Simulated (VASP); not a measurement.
# Mg2Si: from the relaxed cell to its vibrations

What lattice, stiffness and vibrations does Mg2Si have at one level of theory? The starting structure is a measured crystal structure from the Crystallography Open Database. All runs use PBEsol.

Program: VASP 6.6.1. Level of theory: Kohn-Sham DFT with plane waves and PAW; PBEsol. Results are calculated unless marked as measured.

## 1. The structure

The structure is cubic, space group Fm-3m (No. 225). The conventional cell has a = 6.350 Å, b = 6.350 Å, c = 6.350 Å, α = 90.00°, β = 90.00°, γ = 90.00°. Nearest to Si lie 8 Mg at 2.75 Å. Nearest to Mg lie 4 Si at 2.75 Å. Farther neighbours are not listed.

Coordinates:

```cif
data_structure
_symmetry_space_group_name_H-M 'P 1'
_symmetry_Int_Tables_number 1
_cell_length_a 4.4901
_cell_length_b 4.4901
_cell_length_c 4.4901
_cell_angle_alpha 60.000
_cell_angle_beta 60.000
_cell_angle_gamma 60.000
_cell_volume 64.01
loop_
_atom_site_label
_atom_site_type_symbol
_atom_site_fract_x
_atom_site_fract_y
_atom_site_fract_z
_atom_site_occupancy
Si1 Si 0.00000 0.00000 0.00000 1
Mg2 Mg 0.75000 0.75000 0.75000 1
Mg3 Mg 0.25000 0.25000 0.25000 1
```

## 2. Relaxation

This run starts from the cell of an earlier relaxation, which isn't shown; the restart sets up the plane waves anew.

INCAR reads:

```
SYSTEM = Mg2Si
PREC = Accurate
ENCUT = 500
EDIFF = 1E-07
NELM = 100
ISMEAR = 0
SIGMA = 0.03
LREAL = .FALSE.
ALGO = Normal
GGA = PS
NBANDS = 10
LORBIT = 11
LWAVE = .FALSE.
LCHARG = .FALSE.
KPAR = 4
IBRION = 2
NSW = 50
ISIF = 3
EDIFFG = -0.002
```

POSCAR reads:

```
Mg2Si
1.0
    0.0000000000      3.1619741621      3.1619741621
    3.1619741621      0.0000000000      3.1619741621
    3.1619741621      3.1619741621      0.0000000000
Si Mg
1 2
Direct
    0.0000000000      0.0000000000      0.0000000000
    0.7500000000      0.7500000000      0.7500000000
    0.2500000000      0.2500000000      0.2500000000
```

KPOINTS reads:

```
Automatic mesh
0
Gamma
6 6 6
0 0 0
```

The projector-augmented-wave data sets are Si and Mg (PBE family, release 64).

Run with:

```
$ mpirun -np 4 vasp_std
```

Output:

```text
[banner, memory and clock lines left out]
running    4 mpi-ranks, on    1 nodes
 distrk:  each k-point on    1 cores,    4 groups
 distr:  one band on    1 cores,    1 groups

 POSCAR found type information on POSCAR SiMg
 POSCAR found :  2 types and       3 ions
|                                                                             |
|               ----> ADVICE to this user running VASP <----                  |
|                                                                             |
|     You enforced a specific xc type in the INCAR file but a different       |
|     [... a line on the potential file left out ...]
|     I HOPE YOU KNOW WHAT YOU ARE DOING!                                     |
|                                                                             |

 LDA part: xc-table for (Slater+PW92), standard interpolation
 POSCAR, INCAR and KPOINTS ok, starting setup
 FFT: planning ... GRIDC
 FFT: planning ... GRID_SOFT
 FFT: planning ... GRID
 WAVECAR not read
 entering main loop
       N       E                     dE             d eps       ncg     rms          rms(c)
DAV:   1     0.489544886219E+01    0.48954E+01   -0.27799E+03   320   0.577E+02
DAV:   2    -0.965389536685E+01   -0.14549E+02   -0.13384E+02   428   0.691E+01
DAV:   3    -0.102019767609E+02   -0.54808E+00   -0.54565E+00   390   0.116E+01
DAV:   4    -0.102075319972E+02   -0.55552E-02   -0.55543E-02   408   0.138E+00
DAV:   5    -0.102075728579E+02   -0.40861E-04   -0.40860E-04   396   0.119E-01    0.353E+00
DAV:   6    -0.972791702293E+01    0.47966E+00   -0.99460E-01   350   0.356E+00    0.194E+00
DAV:   7    -0.965318516325E+01    0.74732E-01   -0.36752E-01   374   0.230E+00    0.890E-01
DAV:   8    -0.965022048748E+01    0.29647E-02   -0.13368E-02   356   0.629E-01    0.216E-01
DAV:   9    -0.965006340728E+01    0.15708E-03   -0.76478E-04   368   0.127E-01    0.117E-01
DAV:  10    -0.965008751061E+01   -0.24103E-04   -0.85378E-05   390   0.469E-02    0.534E-02
DAV:  11    -0.965008289005E+01    0.46206E-05   -0.95693E-06   350   0.126E-02    0.147E-02
DAV:  12    -0.965008223513E+01    0.65492E-06   -0.25867E-06   346   0.675E-03    0.199E-03
DAV:  13    -0.965008220303E+01    0.32099E-07   -0.72252E-08   216   0.161E-03
   1 F= -.96500822E+01 E0= -.96500687E+01  d E =-.965008E+01
 curvature:   0.00 expect dE= 0.000E+00 dE for cont linesearch  0.000E+00
 trial: gam= 0.00000 g(F)=  0.302E-47 g(S)=  0.533E-07 ort = 0.000E+00 (trialstep = 0.100E+01)
 search vector abs. value=  0.534E-07
 reached required accuracy - stopping structural energy minimisation
```

Run time: 5.2 s. Hardware: 4 MPI ranks of Intel Xeon 6975P-C (Granite Rapids), shared host; peak memory 0.77 GiB.

Lines that name or quote the potential files are left out of all logs, and their timing lines are given in words.

OUTCAR, selected parts (step 2):

```text
ion  position               nearest neighbor table
   1  0.000  0.000  0.000-   2 2.74   2 2.74   2 2.74   2 2.74   3 2.74   3 2.74   3 2.74   3 2.74

  LATTYP: Found a face centered cubic cell.
 ALAT       =     6.3239483242

 Subroutine GETGRP returns: Found 48 space group operations
 (whereof 48 operations were pure point group operations)

The static configuration has the point symmetry O_h .

 Found     16 irreducible k-points:

   k-points           NKPTS =     16   k-points in BZ     NKDIM =     16   number of bands    NBANDS=     10

   dimension x,y,z NGX =    36 NGY =   36 NGZ =   36
   dimension x,y,z NGXF=    72 NGYF=   72 NGZF=   72

   ENCUT  =  500.0 eV  36.75 Ry    6.06 a.u.   8.15  8.15  8.15*2*pi/ulx,y,z

   NELECT =       8.0000    total number of electrons

 k-points in reciprocal lattice and weights: Automatic mesh
   0.00000000  0.00000000  0.00000000       0.005
   0.16666667  0.00000000  0.00000000       0.037
   0.33333333  0.00000000  0.00000000       0.037
   0.50000000  0.00000000  0.00000000       0.019
   0.16666667  0.16666667  0.00000000       0.028
   0.33333333  0.16666667  0.00000000       0.111
   0.50000000  0.16666667  0.00000000       0.111
  -0.33333333  0.16666667  0.00000000       0.111
  -0.16666667  0.16666667  0.00000000       0.056
[...]
-0.33333333  0.33333333  0.16666667       0.111
  -0.33333333  0.50000000  0.16666667       0.056

 average (electrostatic) potential at core
       1 -84.5788       2 -37.7737       3 -37.7737

 E-fermi :   3.6901

 k-point     1 :       0.0000    0.0000    0.0000
  band No.  band energies     occupation
      1      -5.5377      2.00000
      2       3.6394      1.98313
      3       3.6394      1.98313
      4       3.6394      1.98313
      5       5.5267      0.00000
      6       6.1921      0.00000
      7       6.1921      0.00000
      8       6.1921      0.00000
      9       9.2682      0.00000
    ...

 k-point     2 :       0.1667    0.0000    0.0000
  band No.  band energies     occupation
      1      -5.2865      2.00000
      2       1.9133      2.00000
      3       3.3888      2.00000
      4       3.3888      2.00000
      5       5.5714      0.00000
      6       6.6000      0.00000
      7       6.6000      0.00000
      8       7.4775      0.00000
      9       8.5011      0.00000
    ...

 k-point     3 :       0.3333    0.0000    0.0000
  band No.  band energies     occupation
      1      -4.6142      2.00000
      2      -0.1602      2.00000
      3       3.0546      2.00000
      4       3.0546      2.00000
      5       5.0998      0.00000
      6       6.4255      0.00000
      7       6.4255      0.00000
      8       8.7858      0.00000
      9       9.4065      0.00000
    ...

  Total        0.0010516      0.0010516      0.0010516      0.0000000      0.0000000     -0.0000000
  in kB        0.0266466      0.0266466      0.0266466      0.0000000      0.0000000     -0.0000000
  external PRESSURE =       0.0266466 kB  Pullay stress =       0.0000000 kB

  energy-cutoff  :      500.00
  volume of cell :       63.23
      direct lattice vectors                 reciprocal lattice vectors
     0.000000000  3.161974162  3.161974162    -0.158129059  0.158129059  0.158129059
     3.161974162  0.000000000  3.161974162     0.158129059 -0.158129059  0.158129059
     3.161974162  3.161974162  0.000000000     0.158129059  0.158129059 -0.158129059

 POSITION                                       TOTAL-FORCE (eV/Angst)
 -----------------------------------------------------------------------------------
      0.00000      0.00000      0.00000         0.000000      0.000000     -0.000000
      4.74296      4.74296      4.74296        -0.000000     -0.000000     -0.000000
      1.58099      1.58099      1.58099         0.000000      0.000000      0.000000
 -----------------------------------------------------------------------------------
    total drift:                               -0.000000     -0.000000     -0.000000

  FREE ENERGIE OF THE ION-ELECTRON SYSTEM (eV)
  ---------------------------------------------------
  free  energy   TOTEN  =        -9.6500822030 eV

  energy  without entropy=       -9.6500551395  energy(sigma->0) =       -9.65006867

 reached required accuracy - stopping structural energy minimisation

 total charge
# of ion       s       p       d       tot
------------------------------------------
    1        0.755   0.958   0.000   1.712
    2        0.180   0.144   0.025   0.349
    3        0.180   0.144   0.025   0.349
--------------------------------------------------
tot          1.115   1.246   0.049   2.411

[... 3 further parts left out ...]
```

CONTCAR:

```
Mg2Si
   1.00000000000000
     0.0000000000000000    3.1619741620999999    3.1619741620999999
     3.1619741620999999    0.0000000000000000    3.1619741620999999
     3.1619741620999999    3.1619741620999999    0.0000000000000000
  Si              Mg
     1     2
Direct
     0.0000000000000000    0.0000000000000000    0.0000000000000000
     0.7500000000000000    0.7500000000000000    0.7500000000000000
     0.2500000000000000    0.2500000000000000    0.2500000000000000
```

The PAW data sets were made with PBE, which is usual practice but a small mismatch for other functionals. The run keeps the 48 symmetry operations of its start, so it cannot find a distortion of lower symmetry.

The relaxed cell holds 21.076 Å³ an atom, with a = 6.324 Å (-0.4 % against the database cell). Pressures at 0.985 and 1.015 times this volume, from two more relaxations that aren't shown, give a bulk modulus of 56.9 GPa.

## 3. Elastic constants

INCAR reads:

```
SYSTEM = Mg2Si
PREC = Accurate
ENCUT = 700
EDIFF = 1E-08
NELM = 100
ISMEAR = 0
SIGMA = 0.03
LREAL = .FALSE.
ALGO = Normal
GGA = PS
NBANDS = 10
LORBIT = 11
LWAVE = .FALSE.
LCHARG = .FALSE.
KPAR = 4
IBRION = 6
NFREE = 2
POTIM = 0.015
ISIF = 3
NSW = 1
```

POSCAR is that of step 2.

KPOINTS reads:

```
Automatic mesh
0
Gamma
8 8 8
0 0 0
```

Run with:

```
$ mpirun -np 4 vasp_std
```

Output:

```text
[banner, memory and clock lines left out]
running    4 mpi-ranks, on    1 nodes
[...]
[... a notice as in an earlier step ...]

 LDA part: xc-table for (Slater+PW92), standard interpolation
 POSCAR, INCAR and KPOINTS ok, starting setup
[...]
entering main loop
       N       E                     dE             d eps       ncg     rms          rms(c)
DAV:   1     0.660325870159E+01    0.66033E+01   -0.32929E+03   580   0.746E+02
DAV:   2    -0.958702745856E+01   -0.16190E+02   -0.15349E+02   720   0.782E+01
DAV:   3    -0.102125496939E+02   -0.62552E+00   -0.62389E+00   748   0.126E+01
DAV:   4    -0.102176307530E+02   -0.50811E-02   -0.50806E-02   666   0.135E+00
[...]
DAV:  12    -0.966934219730E+01    0.57241E-06   -0.23474E-06   628   0.649E-03    0.190E-03
DAV:  13    -0.966934217475E+01    0.22547E-07   -0.79726E-08   668   0.158E-03    0.140E-03
DAV:  14    -0.966934217083E+01    0.39183E-08   -0.60873E-09   342   0.351E-04
   1 F= -.96693422E+01 E0= -.96693385E+01  d E =-.737198E-05
[... from here on, the cycles between the ionic steps are left out ...]
   2 F= -.96642135E+01 E0= -.96642042E+01  d E =-.185875E-04
   3 F= -.96638729E+01 E0= -.96638397E+01  d E =-.664813E-04
   4 F= -.96642136E+01 E0= -.96642043E+01  d E =-.185910E-04
   5 F= -.96638729E+01 E0= -.96638397E+01  d E =-.664813E-04
   6 F= -.96642136E+01 E0= -.96642043E+01  d E =-.185897E-04
   7 F= -.96638729E+01 E0= -.96638397E+01  d E =-.664813E-04
   8 F= -.96671587E+01 E0= -.96671403E+01  d E =-.367212E-04
   9 F= -.96671587E+01 E0= -.96671403E+01  d E =-.367449E-04
  10 F= -.96671587E+01 E0= -.96671403E+01  d E =-.367188E-04
  11 F= -.96671587E+01 E0= -.96671403E+01  d E =-.367372E-04
  12 F= -.96671587E+01 E0= -.96671403E+01  d E =-.367212E-04
  13 F= -.96671587E+01 E0= -.96671403E+01  d E =-.367461E-04
  14 F= -.96687567E+01 E0= -.96687531E+01  d E =-.732476E-05
  15 F= -.96687567E+01 E0= -.96687531E+01  d E =-.732435E-05
  16 F= -.96688541E+01 E0= -.96688488E+01  d E =-.104918E-04
  17 F= -.96688541E+01 E0= -.96688488E+01  d E =-.104932E-04
 Finite differences progress:
  Degree of freedom:   8/  8
  Displacement:        2/  2
  Total:              16/ 16
```

It took 3.6 min on 4 MPI ranks; peak memory 1.8 GiB.

From OUTCAR (step 3):

```text
  Total        0.0084449      0.0070109      0.0070109      0.0000000     -0.0268868      0.0000000
  in kB        0.2139928      0.1776549      0.1776549      0.0000000     -0.6813103      0.0000000
  external PRESSURE =       0.1897676 kB  Pullay stress =       0.0000000 kB

 POSITION                                       TOTAL-FORCE (eV/Angst)
 -----------------------------------------------------------------------------------
      0.00000      0.00000      0.00000        -0.039033      0.000000      0.000000
      4.72796      4.74296      4.74296         0.065067      0.000000      0.000000
      1.58099      1.58099      1.58099        -0.026033      0.000000      0.000000
 -----------------------------------------------------------------------------------
    total drift:                               -0.000004      0.000000      0.000000

  FREE ENERGIE OF THE ION-ELECTRON SYSTEM (eV)
  ---------------------------------------------------
  free  energy   TOTEN  =        -9.6688540557 eV

  energy  without entropy=       -9.6688435625  energy(sigma->0) =       -9.66884881

[... 3 further parts left out ...]
[key lines of the parts left out:]
E-fermi :   3.6884
```

The last energy, forces and stress in OUTCAR belong to the last displaced cell, not to that of POSCAR.

The elastic tensor has C11 = 118.9, C12 = 25.4, C44 = 46.3 GPa; its Hill averages are a bulk modulus of 56.6 and a shear modulus of 46.5 GPa.

## 4. Modes of the relaxed cell

INCAR reads:

```
SYSTEM = Mg2Si
PREC = Accurate
ENCUT = 500
EDIFF = 1E-08
NELM = 100
ISMEAR = 0
SIGMA = 0.03
LREAL = .FALSE.
ALGO = Normal
GGA = PS
NBANDS = 10
LORBIT = 11
LWAVE = .FALSE.
LCHARG = .FALSE.
KPAR = 4
IBRION = 8
LEPSILON = .TRUE.
LPEAD = .TRUE.
ISIF = 2
```

POSCAR is that of step 3.

KPOINTS reads:

```
Automatic mesh
0
Gamma
12 12 12
0 0 0
```

Run with:

```
$ mpirun -np 4 vasp_std
```

Output:

```text
[... set-up lines as in an earlier step ...]
 entering main loop
       N       E                     dE             d eps       ncg     rms          rms(c)
DAV:   1     0.389183896386E+01    0.38918E+01   -0.27492E+03  1440   0.565E+02
DAV:   2    -0.972557050193E+01   -0.13617E+02   -0.12790E+02  1960   0.663E+01
DAV:   3    -0.102151343826E+02   -0.48956E+00   -0.48803E+00  1834   0.110E+01
DAV:   4    -0.102187841356E+02   -0.36498E-02   -0.36494E-02  1782   0.114E+00
[...]
DAV:  12    -0.967286890545E+01    0.54084E-06   -0.22821E-06  1616   0.640E-03    0.187E-03
DAV:  13    -0.967286888481E+01    0.20638E-07   -0.82003E-08  1614   0.156E-03    0.140E-03
DAV:  14    -0.967286888095E+01    0.38610E-08   -0.66941E-09   830   0.363E-04
   1 F= -.96728689E+01 E0= -.96728679E+01  d E =-.192026E-05
 Linear response reoptimize wavefunctions to high precision
DAV:   1    -0.967286888882E+01   -0.78697E-08   -0.19266E-09  1240   0.195E-04
DAV:   2    -0.967286888882E+01   -0.27285E-11   -0.96896E-11   784   0.644E-05
 Linear response to external field (no local field effect), progress :
[...]
force on displaced ion       1 direction 1 :  -5.215   0.000   0.000
 Born effective charge ion    1 direction 1 :   4.233   0.000   0.000
 Linear response progress:
  Degree of freedom:   2/  2
       N       E                     dE             d eps       ncg     rms          rms(c)
RMM:   1    -0.260505524509E-02   -0.26051E-02   -0.14832E-03 12495   0.296E-01
RMM:   2    -0.225583395724E-02    0.34922E-03   -0.12161E-04  8801   0.602E-02    0.293E-02
RMM:   3    -0.223666431587E-02    0.19170E-04   -0.10757E-05  9143   0.169E-02    0.166E-02
RMM:   4    -0.223593319911E-02    0.73112E-06   -0.68128E-06  8899   0.142E-02    0.429E-03
RMM:   5    -0.223244751933E-02    0.34857E-05   -0.94735E-07  9091   0.474E-03    0.537E-04
RMM:   6    -0.223170882976E-02    0.73869E-06    0.14427E-07  9312   0.775E-04    0.191E-04
RMM:   7    -0.223128531036E-02    0.42352E-06   -0.18900E-09  9345   0.231E-04    0.426E-05
RMM:   8    -0.223134635310E-02   -0.61043E-07    0.38263E-09  9505   0.484E-05    0.461E-06
RMM:   9    -0.223135375388E-02   -0.74008E-08   -0.44006E-10  9649   0.586E-06    0.200E-06
 first order change of Fermi-energy  -0.21925E-05
 force on displaced ion       2 direction 1 :  -4.344   0.000   0.000
 Born effective charge ion    2 direction 1 :   1.991   0.000   0.000
 Born effective charges drift removed
 Linear response finished
```

Elapsed: 1.9 min, on 4 MPI ranks; peak memory 3.4 GiB.

OUTCAR, selected parts (step 4):

```text
  Total        0.0088314      0.0088314      0.0088314     -0.0000000     -0.0000000     -0.0000000
  in kB        0.2237866      0.2237866      0.2237866     -0.0000000     -0.0000000     -0.0000000
  external PRESSURE =       0.2237866 kB  Pullay stress =       0.0000000 kB

 POSITION                                       TOTAL-FORCE (eV/Angst)
 -----------------------------------------------------------------------------------
      0.00000      0.00000      0.00000        -0.000000      0.000000     -0.000000
      4.74296      4.74296      4.74296        -0.000000      0.000000      0.000000
      1.58099      1.58099      1.58099         0.000000     -0.000000     -0.000000
 -----------------------------------------------------------------------------------
    total drift:                               -0.000000     -0.000000     -0.000000

 MACROSCOPIC STATIC DIELECTRIC TENSOR (including local field effects in DFT)
 ------------------------------------------------------
           1.000000     0.000000     0.000000
           0.000000     1.000000     0.000000
           0.000000     0.000000     1.000000
 ------------------------------------------------------

 MACROSCOPIC STATIC DIELECTRIC TENSOR IONIC CONTRIBUTION
 ------------------------------------------------------
           1.226204    -0.000000    -0.000000
          -0.000000     1.226204    -0.000000
          -0.000000    -0.000000     1.226204
 ------------------------------------------------------

[... 1 part as in an earlier step ...]

[... 1 further part left out ...]
```

The dielectric tensor of 1.00 in OUTCAR stands for a response that wasn't computed and is no result.

The zone-centre modes at 21.076 Å³ an atom are T1u 282.2, T2g 260.9 cm⁻¹.

(Continued in part 2 of 2.)

[Lines on the potential files, build, host, timing and source positions are cut from VASP's logs without a mark.]

[Logs are printed without paths, hosts, clocks, repeated set-up lines and the standing remarks that a program may print on its own settings, such as how far it seeks lower states.]

[Hosts, paths, dates, database ids (printed as entryN), source tags and the programs' standing remarks are cut or masked in the printed files.]
